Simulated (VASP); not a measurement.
# Na3MoO3F3 (R3) in VASP: electric field gradients with LDA

Aim: the electric field gradients of Na3MoO3F3 with LDA.

All numbers are computed with VASP 6.6.1; they aren't measurements. Logs are shortened: lines on timing, memory, paths and dates and some standing lists are left out, and cuts for length are marked.

**1. The cell of the first run**

It takes space group R3 (No. 146, trigonal). Conventional cell: a = 5.631 Å, b = 5.631 Å, c = 14.546 Å, α = 90.00°, β = 90.00°, γ = 120.00°. Mo (site symmetry 3) has 3 O at 1.76 Å and 3 F at 2.12 Å within 2.3 Å. Na (site symmetry 3) has 3 F at 2.26 Å and 3 O at 2.41 Å within 3.0 Å. Within 3.0 Å of Na (site symmetry 3) lie 3 F at 2.27 Å and 3 O at 2.54 Å. Na (site symmetry 3) has 3 F at 2.35 Å and 3 O at 2.37 Å within 3.1 Å. F (site symmetry 1) has 1 Mo at 2.12 Å and 3 Na at 2.26 to 2.35 Å and 2 F at 2.59 Å and 2 O at 2.69 to 2.77 Å within 2.8 Å. Within 2.8 Å of O (site symmetry 1) lie 1 Mo at 1.76 Å and 3 Na at 2.37 to 2.54 Å and 2 F at 2.69 to 2.77 Å and 2 O at 2.77 Å.

**2. Electric field gradients, LDA**

Input file INCAR:

```
SYSTEM = Na3MoO3F3
PREC     = Accurate       ! precision mode
ENCUT    = 520            ! plane-wave cutoff, eV
EDIFF    = 1E-8           ! SCF threshold, eV
ISMEAR   = -1             ! smearing method
SIGMA    = 0.02           ! smearing width, eV
LREAL    = .False.        ! projectors in reciprocal space
LASPH    = .True.         ! aspherical terms in the spheres
NELM     = 60             ! most SCF steps
ALGO     = Normal         ! electronic algorithm
ISIF     = 2              ! what is computed and relaxed
LWAVE    = .False.        ! write WAVECAR
LCHARG   = .False.        ! write CHGCAR
GGA      = CA             ! functional
LEFG     = .True.       
NBANDS   = 48             ! bands
```

Input file KPOINTS:

```
regular mesh
0
Gamma
  4 4 4
  0 0 0
```

Input file POSCAR:

```
Na3MoO3F3
1.0
    2.8154168227      1.6254816605      4.8488293769
   -2.8154168227      1.6254816605      4.8488293769
    0.0000000000     -3.2509633209      4.8488293769
Mo Na F O
1 3 3 3
Direct
    0.0000000000      0.0000000000      0.0000000000
    0.4900000000      0.4900000000      0.4900000000
    0.2651000000      0.2651000000      0.2651000000
    0.7725000000      0.7725000000      0.7725000000
    0.8680000000      0.6474000000      0.1754000000
    0.6474000000      0.1754000000      0.8680000000
    0.1754000000      0.8680000000      0.6474000000
    0.0994000000      0.3081000000      0.7458000000
    0.3081000000      0.7458000000      0.0994000000
    0.7458000000      0.0994000000      0.3081000000
```

Potentials or basis: VASP PAW LDA potentials, release 64 (Mo_sv, Na_pv, F, O).

Command:

```console
> cat potpaw_LDA.64/Mo_sv/POTCAR potpaw_LDA.64/Na_pv/POTCAR potpaw_LDA.64/F/POTCAR potpaw_LDA.64/O/POTCAR > POTCAR
> mpirun -np 1 vasp_std > vasp.out
```

OUTCAR:

```text
SYSTEM = Na3MoO3F3
   PREC = Accurate
   ENCUT = 520
   EDIFF = 1E-8
   ISMEAR = -1
   LREAL = .False.
   LASPH = .True.
   NELM = 60
   ISIF = 2
   GGA = CA

 ion  position               nearest neighbor table
   1  0.000  0.000  0.000-  10 1.76   9 1.76   8 1.76   7 2.12   6 2.12   5 2.12
   2  0.490  0.490  0.490-   6 2.26   7 2.26   5 2.26
   3  0.265  0.265  0.265-   6 2.27   5 2.27   7 2.27
   4  0.773  0.773  0.773-   5 2.35   6 2.35   7 2.35  10 2.37   8 2.37   9 2.37
   5  0.868  0.647  0.175-   1 2.12   2 2.26   3 2.27   4 2.35
   6  0.647  0.175  0.868-   1 2.12   2 2.26   3 2.27   4 2.35
   7  0.175  0.868  0.647-   1 2.12   2 2.26   3 2.27   4 2.35
   8  0.099  0.308  0.746-   1 1.76   4 2.37
   9  0.308  0.746  0.099-   1 1.76   4 2.37
  10  0.746  0.099  0.308-   1 1.76   4 2.37

  LATTYP: Found a trigonal (rhomboedric) cell.
 ALAT       =     5.8378000000
 COS(alpha) =     0.5348243493

  Lattice vectors:

 A1 = (   2.8154168227,   1.6254816605,   4.8488293769)
 A2 = (  -2.8154168227,   1.6254816605,   4.8488293769)
 A3 = (   0.0000000000,  -3.2509633209,   4.8488293769)

Analysis of symmetry for initial positions (statically):
=====================================================================
 Subroutine PRICEL returns:
 Original cell was already a primitive cell.

 Routine SETGRP: Setting up the symmetry group for a
 trigonal (rhombohedral) supercell.

 Subroutine GETGRP returns: Found  3 space group operations
 (whereof  3 operations were pure point group operations)
 out of a pool of 12 trial point group operations.

The static configuration has the point symmetry C_3 .

Analysis of symmetry for dynamics (positions and initial velocities):
=====================================================================
 Subroutine PRICEL returns:
 Original cell was already a primitive cell.

 Routine SETGRP: Setting up the symmetry group for a
 trigonal (rhombohedral) supercell.

 Subroutine GETGRP returns: Found  3 space group operations
 (whereof  3 operations were pure point group operations)
 out of a pool of 12 trial point group operations.

The dynamic configuration has the point symmetry C_3 .

 Subroutine INISYM returns: Found  3 space group operations
 (whereof  3 operations are pure point group operations),
 and found     1 'primitive' translations

----------------------------------------------------------------------------------------

                                     Primitive cell

  volume of cell :     133.1413

  direct lattice vectors                    reciprocal lattice vectors
     2.815416823  1.625481660  4.848829377     0.177593597  0.102533711  0.068745115
    -2.815416823  1.625481660  4.848829377    -0.177593597  0.102533711  0.068745115
     0.000000000 -3.250963321  4.848829377     0.000000000 -0.205067422  0.068745115

  length of vectors
     5.837800000  5.837800000  5.837800000     0.216283468  0.216283468  0.216283468

  position of ions in fractional coordinates (direct lattice)
     0.000000000  0.000000000  0.000000000
     0.490000000  0.490000000  0.490000000
     0.265100000  0.265100000  0.265100000
     0.772500000  0.772500000  0.772500000
     0.868000000  0.647400000  0.175400000
     0.647400000  0.175400000  0.868000000
     0.175400000  0.868000000  0.647400000
     0.099400000  0.308100000  0.745800000
     0.308100000  0.745800000  0.099400000
     0.745800000  0.099400000  0.308100000

  ion indices of the primitive-cell ions
   primitive index   ion index
                 1           1
                 2           2
                 3           3
                 4           4
                 5           5
                 6           6
                 7           7
                 8           8
                 9           9
                10          10

[... 71 lines left out ...]
   NELECT =      74.0000    total number of electrons
   NUPDOWN=      -1.0000    fix difference up-down
   EMIN   =  10.00;   EMAX   =-10.00  energy-range for DOS
   EFERMI =   0.00;   METHOD = LEGACY
   ISMEAR =    -1;   SIGMA  =   0.02  broadening in eV -4-tet -1-fermi 0-gaus
   EFERMI_NEDOS =   21; number of points for ismear=-14 and -15
   IALGO  =     38    algorithm
   IMIX   =      4    mixing-type and parameters
     AMIX     =   0.40;   BMIX     =  1.00
     AMIX_MAG =   1.60;   BMIX_MAG =  1.00
  volume/ion in A,a.u.               =      13.31        89.85
  Fermi-wavevector in a.u.,A,eV,Ry     =   1.346008  2.543587 24.650199  1.811739
  Thomas-Fermi vector in A             =   2.473875
   LORBIT       =      0    0 simple, 1 ext, 2 COOP (PROOUT), +10 PAW based schemes
   GGA     = CA    functional components
   LHFCALC =     F    Hartree Fock is set to
   AEXX    =    0.0000 exact exchange contribution
   IVDW    =     0    specifies the selected vdW correction
   LEPSILON=     F    determine dielectric tensor
   LRPA    =     F    only Hartree local field effects (RPA)
 non-spin polarized calculation
  energy-cutoff  :      520.00
  volume of cell :      133.14
 maximum number of plane-waves:      3612
 NGX is ok and might be reduce to    48
   NGX = 21   NGY = 21   NGZ = 21

 number of electron      74.0000000 magnetization

 Free energy of the ion-electron system (eV)
  ---------------------------------------------------
  ext. energy  EPLUGINS =         0.00000000
  ---------------------------------------------------
  free energy    TOTEN  =       -65.07476144 eV

  energy without entropy =      -65.07476144  energy(sigma->0) =      -65.07476144

 E-fermi :   0.0680     XC(G=0):  -9.9606

 val. band max:       -0.6043185798   @ k =   0.5000   0.2500  -0.0000
 cond. band min:       3.2621834200   @ k =   0.5000   0.5000   0.5000
 fundamental gap:      3.8665019999
 Fermi energy:         0.0680456780

 k-point     1 :       0.0000    0.0000    0.0000
  band No.  band energies     occupation
      1     -60.8459      2.00000
      2     -35.3380      2.00000
      3     -35.3380      2.00000
      4     -35.1899      2.00000
      5     -21.2358      2.00000
      6     -21.1019      2.00000
[... 703 lines left out ...]
     47      10.9648      0.00000
     48      11.7719      0.00000

------------------------ aborting loop because EDIFF is reached ----------------------------------------

  FORCE on cell =-STRESS in cart. coord.  units (eV):
  Direction    XX          YY          ZZ          XY          YZ          ZX
  --------------------------------------------------------------------------------------
  -------------------------------------------------------------------------------------
  Total       -4.0468514     -4.0468514     -3.5863000     -0.0000000     -0.0000000     -0.0000000
  in kB      -48.6984241    -48.6984241    -43.1563065     -0.0000005     -0.0000000     -0.0000000
  external PRESSURE =     -46.8510516 kB  Pullay stress =       0.0000000 kB

 VOLUME and BASIS-vectors are now :
 -----------------------------------------------------------------------------
  energy-cutoff  :      520.00
  volume of cell :      133.14
      direct lattice vectors                 reciprocal lattice vectors
     2.815416823  1.625481660  4.848829377     0.177593597  0.102533711  0.068745115
    -2.815416823  1.625481660  4.848829377    -0.177593597  0.102533711  0.068745115
     0.000000000 -3.250963321  4.848829377     0.000000000 -0.205067422  0.068745115

 POSITION                                       TOTAL-FORCE (eV/Angst)
 -----------------------------------------------------------------------------------
      0.00000      0.00000      0.00000         0.000000      0.000000      0.106229
      0.00000      0.00000      7.12778         0.000000     -0.000000     -0.024928
      0.00000      0.00000      3.85627         0.000000      0.000000      0.168147
      0.00000      0.00000     11.23716         0.000000      0.000000      0.064918
      0.62108      1.89304      8.19840        -0.030691      0.136916      0.077202
      1.32888     -1.48439      8.19840         0.133919     -0.041879      0.077202
     -1.94996     -0.40865      8.19840        -0.103227     -0.095038      0.077202
     -0.58758     -1.76218      5.59215         0.099460     -0.348395     -0.181990
     -1.23231      1.38995      5.59215        -0.351449      0.088062     -0.181990
      1.81989      0.37224      5.59215         0.251989      0.260333     -0.181990
 -----------------------------------------------------------------------------------
    total drift:                               -0.000000      0.000000     -0.000275

  FREE ENERGIE OF THE ION-ELECTRON SYSTEM (eV)
  ---------------------------------------------------
  free  energy   TOTEN  =       -65.0747614420 eV

  energy  without entropy=      -65.0747614420  energy(sigma->0) =      -65.07476144

 Electric field gradients (V/A^2)
---------------------------------------------------------------------
 ion       V_xx      V_yy      V_zz      V_xy      V_xz      V_yz
---------------------------------------------------------------------
   1     -45.473   -45.473    90.946     0.000    -0.000    -0.000
   2      -0.672    -0.672     1.344    -0.000     0.000    -0.000
   3      -4.522    -4.522     9.044     0.000    -0.000    -0.000
   4      -0.702    -0.702     1.404    -0.000    -0.000    -0.000
   5     -24.997    12.779    12.218   -22.765   -18.845    47.807
   6      23.050   -35.268    12.218    -4.975    50.825    -7.583
   7     -16.380     4.162    12.218    27.740   -31.979   -40.224
   8      -8.704   -11.213    19.917    -0.956     2.113    -1.951
   9      -9.758   -10.159    19.917     1.565    -2.747    -0.854
  10     -11.414    -8.503    19.917    -0.609     0.633     2.806
---------------------------------------------------------------------

 Electric field gradients after diagonalization (V/A^2)
 (convention: |V_zz| > |V_xx| > |V_yy|)
----------------------------------------------------------------------
 ion       V_xx      V_yy      V_zz     asymmetry (V_yy - V_xx)/ V_zz
----------------------------------------------------------------------
   1     -45.473   -45.473    90.946       0.000
   2      -0.672    -0.672     1.344       0.000
   3      -4.522    -4.522     9.044       0.000
   4      -0.702    -0.702     1.404       0.000
   5     -37.368   -32.113    69.481       0.076
   6     -37.368   -32.113    69.481       0.076
   7     -37.368   -32.113    69.481       0.076
   8     -11.583    -8.619    20.202       0.147
   9     -11.583    -8.619    20.202       0.147
  10     -11.583    -8.619    20.202       0.147
----------------------------------------------------------------------

           NMR quadrupolar parameters

 Cq : quadrupolar parameter    Cq=e*Q*V_zz/h
 eta: asymmetry parameters     (V_yy - V_xx)/ V_zz
 Q  : nuclear electric quadrupole moment in mb (millibarn)
----------------------------------------------------------------------
 ion       Cq(MHz)       eta       Q (mb)
----------------------------------------------------------------------
   1       0.220       0.000       1.000
   2       0.003       0.000       1.000
   3       0.022       0.000       1.000
   4       0.003       0.000       1.000
   5       0.168       0.076       1.000
   6       0.168       0.076       1.000
   7       0.168       0.076       1.000
   8       0.049       0.147       1.000
   9       0.049       0.147       1.000
  10       0.049       0.147       1.000
----------------------------------------------------------------------
```

It took 2 min on 1 thread of AMD EPYC 7R43 (Zen 3), shared host; peak memory 0.27 GiB.

Results:

| Quantity | Value |
| --- | --- |
| Free energy | -65.0748 eV |
| Pressure | -4.7 GPa |
| Largest force | 0.405 eV/Å |
| Band gap on the k mesh | 3.87 eV (least direct gap 4.05 eV) |
| Largest electric field gradient by atom | Mo +90.9; Na +1.3, +9.0, +1.4; F +69.5; O +20.2 V/Å² |

Forces in eV/Å, atoms in the order of the input:
```
Mo   0.000  0.000  0.106
Na   0.000  0.000 -0.025
Na   0.000  0.000  0.168
Na   0.000  0.000  0.065
F   -0.031  0.137  0.077
F    0.134 -0.042  0.077
F   -0.103 -0.095  0.077
O    0.099 -0.348 -0.182
O   -0.351  0.088 -0.182
O    0.252  0.260 -0.182
```

Stress tensor (GPa, compression positive):
```
-4.87  0.00  0.00
 0.00 -4.87  0.00
 0.00  0.00 -4.32
```

Electric field gradients, principal values (V/Å²):
| atom | least | middle | greatest (by size) |
| --- | --- | --- | --- |
| 1 Mo | -45.473 | -45.473 | 90.946 |
| 2 Na | -0.672 | -0.672 | 1.344 |
| 3 Na | -4.522 | -4.522 | 9.044 |
| 4 Na | -0.702 | -0.702 | 1.404 |
| 5 F | -32.113 | -37.368 | 69.481 |
| 6 F | -32.113 | -37.368 | 69.481 |
| 7 F | -32.113 | -37.368 | 69.481 |
| 8 O | -8.619 | -11.583 | 20.202 |
| 9 O | -8.619 | -11.583 | 20.202 |
| 10 O | -8.619 | -11.583 | 20.202 |

Caveat: the cell stands under tension; without QUAD_EFG the Cq values of the log hold for a quadrupole moment of 1 mb, not for the nuclei. A k mesh can miss the band edges.
